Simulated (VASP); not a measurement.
# Ba8Zn4F23 (a cell with a defect) (V_F hop (3.0 A)) in VASP: further runs

The runs below take Ba8Zn4F23 (a cell with a defect) (V_F hop (3.0 A)) through single point, with PBEsol.

All numbers are computed with VASP 6.6.1; they aren't measurements. Logs are shortened: lines on timing, memory, paths and dates and some standing lists are left out, and cuts for length are marked.

## Step 1: The cell of the first run

The cell holds a defect, 35 atoms: a = 8.214 Å, b = 8.214 Å, c = 8.445 Å, α = 104.07°, β = 104.07°, γ = 90.00°.

## Step 2: Single point, PBEsol

The input, INCAR:

```
SYSTEM = Ba8Zn4F23
PREC     = Accurate       ! precision mode
ENCUT    = 520            ! plane-wave cutoff, eV
EDIFF    = 1E-6           ! SCF threshold, eV
ISMEAR   = 0              ! smearing method
SIGMA    = 0.01           ! smearing width, eV
LREAL    = Auto         
LASPH    = .True.         ! aspherical terms in the spheres
NELM     = 100            ! most SCF steps
ALGO     = Normal         ! electronic algorithm
ISIF     = 2              ! what is computed and relaxed
LWAVE    = .False.        ! write WAVECAR
LCHARG   = .True.         ! write CHGCAR
GGA      = PS             ! functional
LELF     = .True.         ! ELF
LVHAR    = .True.       
NBANDS   = 168            ! bands
NELECT   = 288.0
```

The input, KPOINTS:

```
regular mesh
0
Gamma
  1 1 1
  0 0 0
```

The input, POSCAR:

```
Ba8Zn4F23
1.0
    0.0000000000     -8.2140350200      0.0000000000
    8.2140350200      0.0000000000      0.0000000000
   -2.0535087500      2.0535087500      7.9298140800
Ba Zn F
8 4 23
Direct
    0.4223881436      0.4257193931      0.7161858957
    0.0662783424      0.0830688722      0.3000535670
    0.4193054540      0.9252819917      0.6953243726
    0.0831432940      0.5798141738      0.3054444878
    0.9491165076      0.4276796024      0.7122907225
    0.5692046265      0.0574762263      0.2916426510
    0.9262912535      0.9279324688      0.6922754991
    0.5808137218      0.5825954284      0.3028067210
    0.2559646381      0.2480531793      0.0088874719
    0.2487136528      0.7508344728     -0.0014016722
    0.7484793091      0.2484237347     -0.0001863852
    0.7482433308      0.7393206759     -0.0131000549
    0.3645956952      0.3191018545      0.2482584056
    0.1696526877      0.1806483798      0.7649946063
    0.2243904879      0.0044604541      0.0263467716
    0.1303244170      0.3747829560      0.4979059988
    0.3840760006      0.1365088798      0.5022110178
    0.0150030342      0.2844954328      0.0506218678
    0.3319346984      0.7941960584      0.2398695582
    0.1773804620      0.7023565535      0.7561980570
    0.2714952755      0.4931136391     -0.0172900649
    0.1248887837      0.8798512333      0.4894796979
    0.3827877492      0.6173847524      0.5081994306
    0.0006662690      0.7104783145      0.0070755757
    0.7744785275      0.2825668190      0.2393102765
    0.7173464291      0.2264265596      0.7621422065
    0.7698259737     -0.0198126125     -0.0461787624
    0.6941713986      0.6171661267      0.7428155239
    0.8646126757      0.1360164395      0.4988168651
    0.4909798757      0.2049089015     -0.0411666650
    0.7953514208      0.8282984437      0.2323956125
    0.7177035011      0.5047562717      0.0331494531
    0.6271406973      0.8761296528      0.5107139914
    0.8745442227      0.6157796819      0.4948456496
    0.4943437936      0.7703029288     -0.0316481569
```

Potentials or basis: VASP PAW PBE potentials, release 64 (Ba_sv, Zn, F).

The run is started by

```sh
> cat potpaw_PBE.64/Ba_sv/POTCAR potpaw_PBE.64/Zn/POTCAR potpaw_PBE.64/F/POTCAR > POTCAR
> mpirun -np 1 vasp_gam > vasp.out
```

OUTCAR:

```text
SYSTEM = Ba8Zn4F23
   PREC = Accurate
   ENCUT = 520
   EDIFF = 1E-6
   ISMEAR = 0
   LREAL = Auto
   LASPH = .True.
   NELM = 100
   ISIF = 2
   GGA = PS
   NELECT = 288.0

 ion  position               nearest neighbor table
   1  0.422  0.426  0.716-  17 2.58  23 2.60  16 2.61  28 2.66  21 2.77  26 2.92  30 3.01  20 3.05
                            14 3.06  35 3.06  32 3.08  12 3.63  10 3.66   9 3.68  11 3.69   5 3.88
   2  0.066  0.083  0.300-  16 2.54  22 2.55  29 2.60  17 2.72  15 2.86  31 2.91  25 2.92  18 2.94
                            27 3.24  19 3.26  13 3.30  11 3.68   9 3.71  10 3.83  12 3.85   6 4.07
   3  0.419  0.925  0.695-  33 2.55  22 2.58  23 2.61  17 2.63  30 2.73  35 2.84  20 2.92  14 2.99
                            27 3.12  10 3.76   9 3.76  11 3.78  12 3.78   7 4.04   1 4.07   1 4.15
   4  0.083  0.580  0.305-  22 2.55  16 2.58  34 2.59  23 2.60  18 2.78  24 2.91  19 2.93  31 3.17
                            13 3.19  32 3.26  10 3.74   9 3.76  12 3.83  11 3.84   2 4.07   8 4.09
   5  0.949  0.428  0.712-  16 2.57  29 2.60  28 2.63  34 2.64  26 2.69  14 2.76  20 2.83  24 2.91
                            21 3.00  18 3.27  10 3.60   9 3.68  12 3.69  11 3.80   1 3.88   7 4.07
   6  0.569  0.057  0.292-  17 2.58  29 2.60  33 2.60  25 2.69  31 2.69  13 2.77  19 2.79  35 3.07
                            15 3.11  30 3.25  10 3.63   9 3.69  12 3.77  11 3.79   8 3.93   2 4.07
   7  0.926  0.928  0.692-  33 2.53  22 2.60  29 2.61  34 2.67  14 2.73  27 2.76  20 2.81  26 3.02
                            15 3.18  10 3.78  11 3.79  12 3.79   9 3.80   3 4.04   5 4.07   5 4.16
   8  0.581  0.583  0.303-  34 2.53  33 2.58  23 2.62  13 2.68  32 2.72  19 2.72  31 2.94  25 2.94
                            21 3.16  12 3.76  10 3.78  11 3.78   9 3.78   6 3.93   4 4.09   4 4.12
   9  0.256  0.248  0.009-  13 1.94  14 1.95  15 2.06  21 2.08  30 2.09  18 2.10   1 3.68   5 3.68
[... 7 lines left out ...]
  13  0.365  0.319  0.248-   9 1.94   8 2.68   6 2.77   4 3.19   2 3.30
  14  0.170  0.181  0.765-   9 1.95   7 2.73   5 2.76   3 2.99   1 3.06
  15  0.224  0.004  0.026-  10 2.05   9 2.06   2 2.86   6 3.11   7 3.18
  16  0.130  0.375  0.498-   2 2.54   5 2.57   4 2.58   1 2.61
  17  0.384  0.137  0.502-   1 2.58   6 2.58   3 2.63   2 2.72
  18  0.015  0.284  0.051-   9 2.10  11 2.13   4 2.78   2 2.94   5 3.27
  19  0.332  0.794  0.240-  10 1.93   8 2.72   6 2.79   4 2.93   2 3.26
  20  0.177  0.702  0.756-  10 1.93   7 2.81   5 2.83   3 2.92   1 3.05
  21  0.271  0.493  0.983-   9 2.08  10 2.10   1 2.77   5 3.00   8 3.16
  22  0.125  0.880  0.489-   4 2.55   2 2.55   3 2.58   7 2.60
  23  0.383  0.617  0.508-   1 2.60   4 2.60   3 2.61   8 2.62
  24  0.001  0.710  0.007-  12 2.06  10 2.09   4 2.91   5 2.91
  25  0.774  0.283  0.239-  11 1.93   6 2.69   2 2.92   8 2.94
  26  0.717  0.226  0.762-  11 1.92   5 2.69   1 2.92   7 3.02
  27  0.770  0.980  0.954-  12 2.08  11 2.16   7 2.76   3 3.12   2 3.24
  28  0.694  0.617  0.743-  12 2.00   5 2.63   1 2.66
  29  0.865  0.136  0.499-   2 2.60   6 2.60   5 2.60   7 2.61
  30  0.491  0.205  0.959-  11 2.07   9 2.09   3 2.73   1 3.01   6 3.25
  31  0.795  0.828  0.232-  12 1.96   6 2.69   2 2.91   8 2.94   4 3.17
  32  0.718  0.505  0.033-  11 2.08  12 2.08   8 2.72   1 3.08   4 3.26
  33  0.627  0.876  0.511-   7 2.53   3 2.55   8 2.58   6 2.60
  34  0.875  0.616  0.495-   8 2.53   4 2.59   5 2.64   7 2.67
  35  0.494  0.770  0.968-  12 2.07  10 2.11   3 2.84   1 3.06   6 3.07

  LATTYP: Found a base centered monoclinic cell.
 ALAT       =    11.6163997271
 B/A-ratio  =     1.0000000000
 C/A-ratio  =     0.7269778388
 COS(beta)  =    -0.3438894366

  Lattice vectors:

 A1 = (   0.0000000000,  -8.2140350200,   0.0000000000)
 A2 = (   8.2140350200,   0.0000000000,   0.0000000000)
 A3 = (  -2.0535087500,   2.0535087500,   7.9298140800)

Analysis of symmetry for initial positions (statically):
=====================================================================
 Subroutine PRICEL returns:
 Original cell was already a primitive cell.

 Routine SETGRP: Setting up the symmetry group for a
 base centered monoclinic supercell.

 Subroutine GETGRP returns: Found  1 space group operations
 (whereof  1 operations were pure point group operations)
 out of a pool of  4 trial point group operations.

The static configuration has the point symmetry C_1 .

Analysis of symmetry for dynamics (positions and initial velocities):
=====================================================================
 Subroutine PRICEL returns:
 Original cell was already a primitive cell.

 Routine SETGRP: Setting up the symmetry group for a
 base centered monoclinic supercell.

 Subroutine GETGRP returns: Found  1 space group operations
 (whereof  1 operations were pure point group operations)
 out of a pool of  4 trial point group operations.

The dynamic configuration has the point symmetry C_1 .

 Subroutine INISYM returns: Found  1 space group operations
 (whereof  1 operations are pure point group operations),
 and found     1 'primitive' translations
[... 97 lines left out ...]

 Generating k-lattice:

  Cartesian coordinates                     Fractional coordinates (reciprocal lattice)
     0.000000000 -0.121742846  0.031526590     1.000000000  0.000000000  0.000000000
     0.121742846  0.000000000  0.031526590     0.000000000  1.000000000  0.000000000
     0.000000000  0.000000000  0.126106361     0.000000000  0.000000000  1.000000000

  Length of vectors
     0.125758683  0.125758683  0.126106361

  Shift w.r.t. Gamma in fractional coordinates (k-lattice)
     0.000000000  0.000000000  0.000000000

 Subroutine IBZKPT returns following result:
 ===========================================

 Found      1 irreducible k-points:

 Following reciprocal coordinates:
            Coordinates               Weight
  0.000000  0.000000  0.000000      1.000000
   k-points           NKPTS =      1   k-points in BZ     NKDIM =      1   number of bands    NBANDS=    168
   number of dos      NEDOS =    301   number of ions     NIONS =     35
   total plane-waves  NPLWV = 262144
   dimension x,y,z NGX =    64 NGY =   64 NGZ =   64
   dimension x,y,z NGXF=   128 NGYF=  128 NGZF=  128
   ions per type =               8   4  23
   NGX,Y,Z   is equivalent  to a cutoff of  12.95, 12.95, 12.60 a.u.
   NGXF,Y,Z  is equivalent  to a cutoff of  25.91, 25.91, 25.20 a.u.
 SYSTEM =  Ba8Zn4F23
   PREC   = accura    normal or accurate (medium, high low for compatibility)
   ISTART =      0    job   : 0-new  1-cont  2-samecut
   ICHARG =      2    charge: 1-file 2-atom 10-const
   ISPIN  =      1    spin polarized calculation?
   LNONCOLLINEAR =      F non collinear calculations
   LSORBIT =      F    spin-orbit coupling
   LASPH  =      T    aspherical Exc in radial PAW
   ENCUT  =  520.0 eV  38.22 Ry    6.18 a.u.  15.27 15.27 15.70*2*pi/ulx,y,z
   NELM   =    100;   NELMIN=  2; NELMDL= -5     # of ELM steps
   EDIFF  = 0.1E-05   stopping-criterion for ELM
   LREAL  =      T    real-space projection
   EDIFFG = 0.1E-04   stopping-criterion for IOM
   NSW    =      0    number of steps for IOM
   IBRION =     -1    ionic relax: 0-MD 1-quasi-New 2-CG
   NFREE  =      0    steps in history (QN), initial steepest desc. (CG)
   ISIF   =      2    stress and relaxation
   ISYM   =      2    0-nonsym 1-usesym 2-fastsym
   POTIM  = 0.5000    time-step for ionic-motion
   TEBEG  =    0.0;   TEEND  =   0.0 temperature during run
   PSTRESS=    0.0 pullay stress
   NELECT =     288.0000    total number of electrons
   NUPDOWN=      -1.0000    fix difference up-down
   EMIN   =  10.00;   EMAX   =-10.00  energy-range for DOS
   EFERMI =   0.00;   METHOD = LEGACY
   ISMEAR =     0;   SIGMA  =   0.01  broadening in eV -4-tet -1-fermi 0-gaus
   EFERMI_NEDOS =   21; number of points for ismear=-14 and -15
   IALGO  =     38    algorithm
   IMIX   =      4    mixing-type and parameters
     AMIX     =   0.40;   BMIX     =  1.00
     AMIX_MAG =   1.60;   BMIX_MAG =  1.00
  volume/ion in A,a.u.               =      15.29       103.16
  Fermi-wavevector in a.u.,A,eV,Ry     =   1.331722  2.516590 24.129713  1.773484
  Thomas-Fermi vector in A             =   2.460712
   LORBIT       =      0    0 simple, 1 ext, 2 COOP (PROOUT), +10 PAW based schemes
   GGA     = PS    functional components
   LHFCALC =     F    Hartree Fock is set to
   AEXX    =    0.0000 exact exchange contribution
   IVDW    =     0    specifies the selected vdW correction
   LEPSILON=     F    determine dielectric tensor
   LRPA    =     F    only Hartree local field effects (RPA)
 non-spin polarized calculation
 Gauss-broadening in eV      SIGMA  =   0.01
  energy-cutoff  :      520.00
  volume of cell :      535.03
 maximum number of plane-waves:      7196
 NGX is ok and might be reduce to    64
   NGX = 31   NGY = 31   NGZ = 31

 number of electron     288.0000011 magnetization

 Free energy of the ion-electron system (eV)
  ---------------------------------------------------
  ext. energy  EPLUGINS =         0.00000000
  ---------------------------------------------------
  free energy    TOTEN  =      -187.01524300 eV

  energy without entropy =     -187.01524300  energy(sigma->0) =     -187.01524300

 E-fermi :  -0.3601     XC(G=0): -10.0563

 val. band max:       -0.4209453487   @ k =   0.0000   0.0000   0.0000
 cond. band min:       4.2592179060   @ k =   0.0000   0.0000   0.0000
 fundamental gap:      4.6801632546
 Fermi energy:        -0.3600778893

 k-point     1 :       0.0000    0.0000    0.0000
  band No.  band energies     occupation
      1     -24.5912      2.00000
      2     -24.4429      2.00000
      3     -24.3772      2.00000
      4     -24.3654      2.00000
      5     -24.3065      2.00000
      6     -24.2690      2.00000
[... 148 lines left out ...]
    155       7.2249      0.00000
    156       7.2559      0.00000
 [bands above 156 left out]

------------------------ aborting loop because EDIFF is reached ----------------------------------------

  FORCE on cell =-STRESS in cart. coord.  units (eV):
  Direction    XX          YY          ZZ          XY          YZ          ZX
  --------------------------------------------------------------------------------------
  -------------------------------------------------------------------------------------
  Total       -2.7251822     -2.6419172     -0.9925941     -0.3891737      0.9277395      0.1737107
  in kB       -8.1607491     -7.9114062     -2.9723926     -1.1654079      2.7781809      0.5201889
  external PRESSURE =      -6.3481826 kB  Pullay stress =       0.0000000 kB

 VOLUME and BASIS-vectors are now :
 -----------------------------------------------------------------------------
  energy-cutoff  :      520.00
  volume of cell :      535.03
      direct lattice vectors                 reciprocal lattice vectors
     0.000000000 -8.214035020  0.000000000     0.000000000 -0.121742846  0.031526590
     8.214035020  0.000000000  0.000000000     0.121742846  0.000000000  0.031526590
    -2.053508750  2.053508750  7.929814080     0.000000000  0.000000000  0.126106361

 POSITION                                       TOTAL-FORCE (eV/Angst)
 -----------------------------------------------------------------------------------
      2.02618     -1.99882      5.67922        -0.044061     -0.062571      0.105951
      0.06617      0.07175      2.37937        -0.057429     -0.057999     -0.144930
      6.17244     -2.01634      5.51379        -0.036309      0.003529      0.083934
      4.13538     -0.05571      2.42212        -0.021831     -0.005907     -0.150353
      2.05028     -6.33338      5.64833         0.003449      0.008169      0.110851
     -0.12678     -4.07658      2.31267         0.025569      0.054217     -0.156993
[... 27 lines left out ...]
      4.04187     -6.16737      3.92403        -0.022072      0.016213      0.045127
      4.33878     -2.07204      7.67885         0.019588      0.032857      0.091986
 -----------------------------------------------------------------------------------
    total drift:                                0.000408     -0.004542      0.005628

  FREE ENERGIE OF THE ION-ELECTRON SYSTEM (eV)
  ---------------------------------------------------
  free  energy   TOTEN  =      -187.0152430019 eV

  energy  without entropy=     -187.0152430019  energy(sigma->0) =     -187.01524300
```

It took 3 min on 1 thread of Intel Xeon Platinum 8488C (Sapphire Rapids), shared host; peak memory 0.56 GiB.

Results:

- Free energy: -187.0152 eV
- Largest force: 0.303 eV/Å

Forces in eV/Å, atoms in the order of the input:
```
Ba  -0.044 -0.063  0.106
Ba  -0.057 -0.058 -0.145
Ba  -0.036  0.004  0.084
Ba  -0.022 -0.006 -0.150
Ba   0.003  0.008  0.111
Ba   0.026  0.054 -0.157
Ba  -0.054 -0.014  0.093
Ba  -0.006  0.027 -0.172
Zn  -0.038  0.005  0.009
Zn   0.006  0.017  0.001
Zn  -0.035 -0.047  0.004
Zn  -0.033 -0.009 -0.080
F   -0.013  0.040  0.034
F    0.003 -0.020 -0.062
F    0.015  0.005  0.005
F    0.010 -0.013  0.028
F   -0.001  0.023 -0.013
F   -0.008  0.021 -0.063
F   -0.009  0.059  0.070
F   -0.004 -0.020 -0.089
F    0.006 -0.017 -0.024
F   -0.001  0.013  0.031
F   -0.036 -0.056 -0.008
F    0.007 -0.039  0.043
F    0.034 -0.005  0.064
F    0.024  0.063 -0.115
F    0.056  0.000  0.034
F    0.238  0.006  0.187
F    0.002  0.038  0.013
F    0.009  0.015  0.026
F   -0.031 -0.056  0.035
F   -0.006 -0.022  0.004
F   -0.003 -0.002 -0.039
F   -0.022  0.016  0.045
F    0.020  0.033  0.092
```

Caveat: the k points lie up to 0.79 Å⁻¹ apart; the cell carries a net charge on a neutralising background, which shifts energy and pressure; the cell is charged against a uniform background, so pressure and absolute levels hang on convention; the PAW data sets were made with another functional, which shifts forces and pressure a little; spin-orbit coupling is left out, which moves the levels of the heavy elements.

## Step 3: Single point, PBEsol

The input, INCAR:

```
SYSTEM = Ba8Zn4F23
PREC = Accurate
ENCUT = 520
EDIFF = 1E-6
ISMEAR = 0
SIGMA = 0.01
LREAL = Auto
LASPH = .TRUE.
NELM = 80
ALGO = Normal
ISIF = 2
LWAVE = .FALSE.
LCHARG = .FALSE.
GGA = PS
NBANDS = 168
NELECT = 288.0
```

The input, KPOINTS:

```
regular mesh
0
G
  1 1 1
  0 0 0
```

The input, POSCAR:

```
Ba8Zn4F23
1.0
    0.0000000000     -8.2140350200      0.0000000000
    8.2140350200      0.0000000000      0.0000000000
   -2.0535087500      2.0535087500      7.9298140800
Ba Zn F
8 4 23
Direct
    0.4238915106      0.4216336678      0.7172936140
    0.0760234876      0.0801256128      0.3057282271
    0.4281390901      0.9148777015      0.6943785749
    0.0805007104      0.5801362720      0.3087338461
    0.9438847762      0.4306892530      0.7104594059
    0.5724834648      0.0582211090      0.2896054027
    0.9259967551      0.9277514348      0.6921274502
    0.5737711176      0.5816374098      0.2905704947
    0.2540389965      0.2461766001      0.0064135173
    0.2486018186      0.7517769317      0.0013727938
    0.7493162816      0.2500181912      0.0001749095
    0.7535198709      0.7461753685     -0.0046497938
    0.3626497827      0.3084267365      0.2449505096
    0.1630955609      0.1927048820      0.7649422721
    0.2075431547      0.0014550390      0.0135703055
    0.1301739238      0.3744650663      0.4998952006
    0.3879387522      0.1335396664      0.5062293970
    0.0129352500      0.2929787358      0.0508878261
    0.3152826337      0.8032935796      0.2450184809
    0.1916475331      0.6931916573      0.7579181478
    0.2898464000      0.4965310557     -0.0061750502
    0.1301644514      0.8793683427      0.5010484432
    0.3868621401      0.6081956255      0.5020378738
    0.0024587417      0.6989992344      0.0011391188
    0.7661694969      0.2940724106      0.2398110449
    0.7143579469      0.2304132120      0.7604604521
    0.7802441137     -0.0094863883     -0.0340794875
    0.6874831808      0.6501239537      0.7537576467
    0.8651246341      0.1357886884      0.4972440665
    0.4886303722      0.1974009101     -0.0467103007
    0.8151441485      0.8260531597      0.2388013112
    0.7095047518      0.5058284836      0.0240499964
    0.6281089705      0.8734029089      0.5024025734
    0.8682561514      0.6151886888      0.4962186957
    0.5014441018      0.7917071691      0.0013111278
```

Potentials or basis: VASP PAW PBE potentials, release 64 (Ba_sv, Zn, F).

The run is started by

```sh
> cat potpaw_PBE.64/Ba_sv/POTCAR potpaw_PBE.64/Zn/POTCAR potpaw_PBE.64/F/POTCAR > POTCAR
> mpirun -np 1 vasp_gam > vasp.out
```

Run time: 2.6 min. Hardware: 1 thread of Intel Xeon Platinum 8488C (Sapphire Rapids), shared host; peak memory 0.56 GiB.

Results (log left out):

| Property | Result |
| --- | --- |
| Free energy | -187.0918 eV |
| Largest force | 0.160 eV/Å |

Forces on the atoms (eV/Å):
```
Ba   0.022 -0.035  0.087
Ba   0.003 -0.026 -0.158
Ba  -0.008  0.004  0.133
Ba   0.002 -0.009 -0.130
Ba   0.017  0.040  0.097
Ba   0.030  0.036 -0.102
Ba  -0.029  0.003  0.142
Ba  -0.022  0.010 -0.072
Zn  -0.004  0.014  0.010
Zn   0.003 -0.003  0.004
Zn  -0.013 -0.006 -0.001
Zn   0.014  0.004 -0.011
F    0.007  0.034  0.071
F   -0.020 -0.035 -0.075
F    0.002 -0.001 -0.014
F    0.010 -0.006  0.011
F   -0.016  0.000 -0.022
F   -0.020 -0.006 -0.040
F    0.003  0.008  0.069
F    0.008  0.002 -0.074
F    0.005  0.024  0.010
F    0.008  0.002 -0.001
F   -0.021 -0.003 -0.001
F    0.019  0.017  0.011
F    0.019 -0.035  0.073
F   -0.027  0.023 -0.069
F    0.000  0.007  0.027
F    0.020 -0.011 -0.071
F    0.012  0.014  0.011
F    0.018 -0.013  0.041
F   -0.019 -0.004  0.070
F   -0.004 -0.041 -0.039
F    0.002 -0.006 -0.007
F   -0.001  0.004  0.019
F   -0.019 -0.004 -0.001
```

Levels at points of the mesh, in eV from the Fermi level:
| k point | band 140 | band 141 | band 142 | band 143 | band 144 | band 145 | band 146 | band 147 | band 148 | band 149 |
| --- | --- | --- | --- | --- | --- | --- | --- | --- | --- | --- |
| (0.00, 0.00, 0.00) | -0.98 | -0.38 | -0.20 | -0.18 | -0.12 | 4.55 | 6.02 | 6.70 | 6.72 | 6.89 |

Caveat: the k points lie up to 0.79 Å⁻¹ apart; the cell carries a net charge on a neutralising background, which shifts energy and pressure; the cell is charged against a uniform background, so pressure and absolute levels hang on convention; the PAW data sets were made with another functional, which shifts forces and pressure a little; spin-orbit coupling is left out, which moves the levels of the heavy elements.
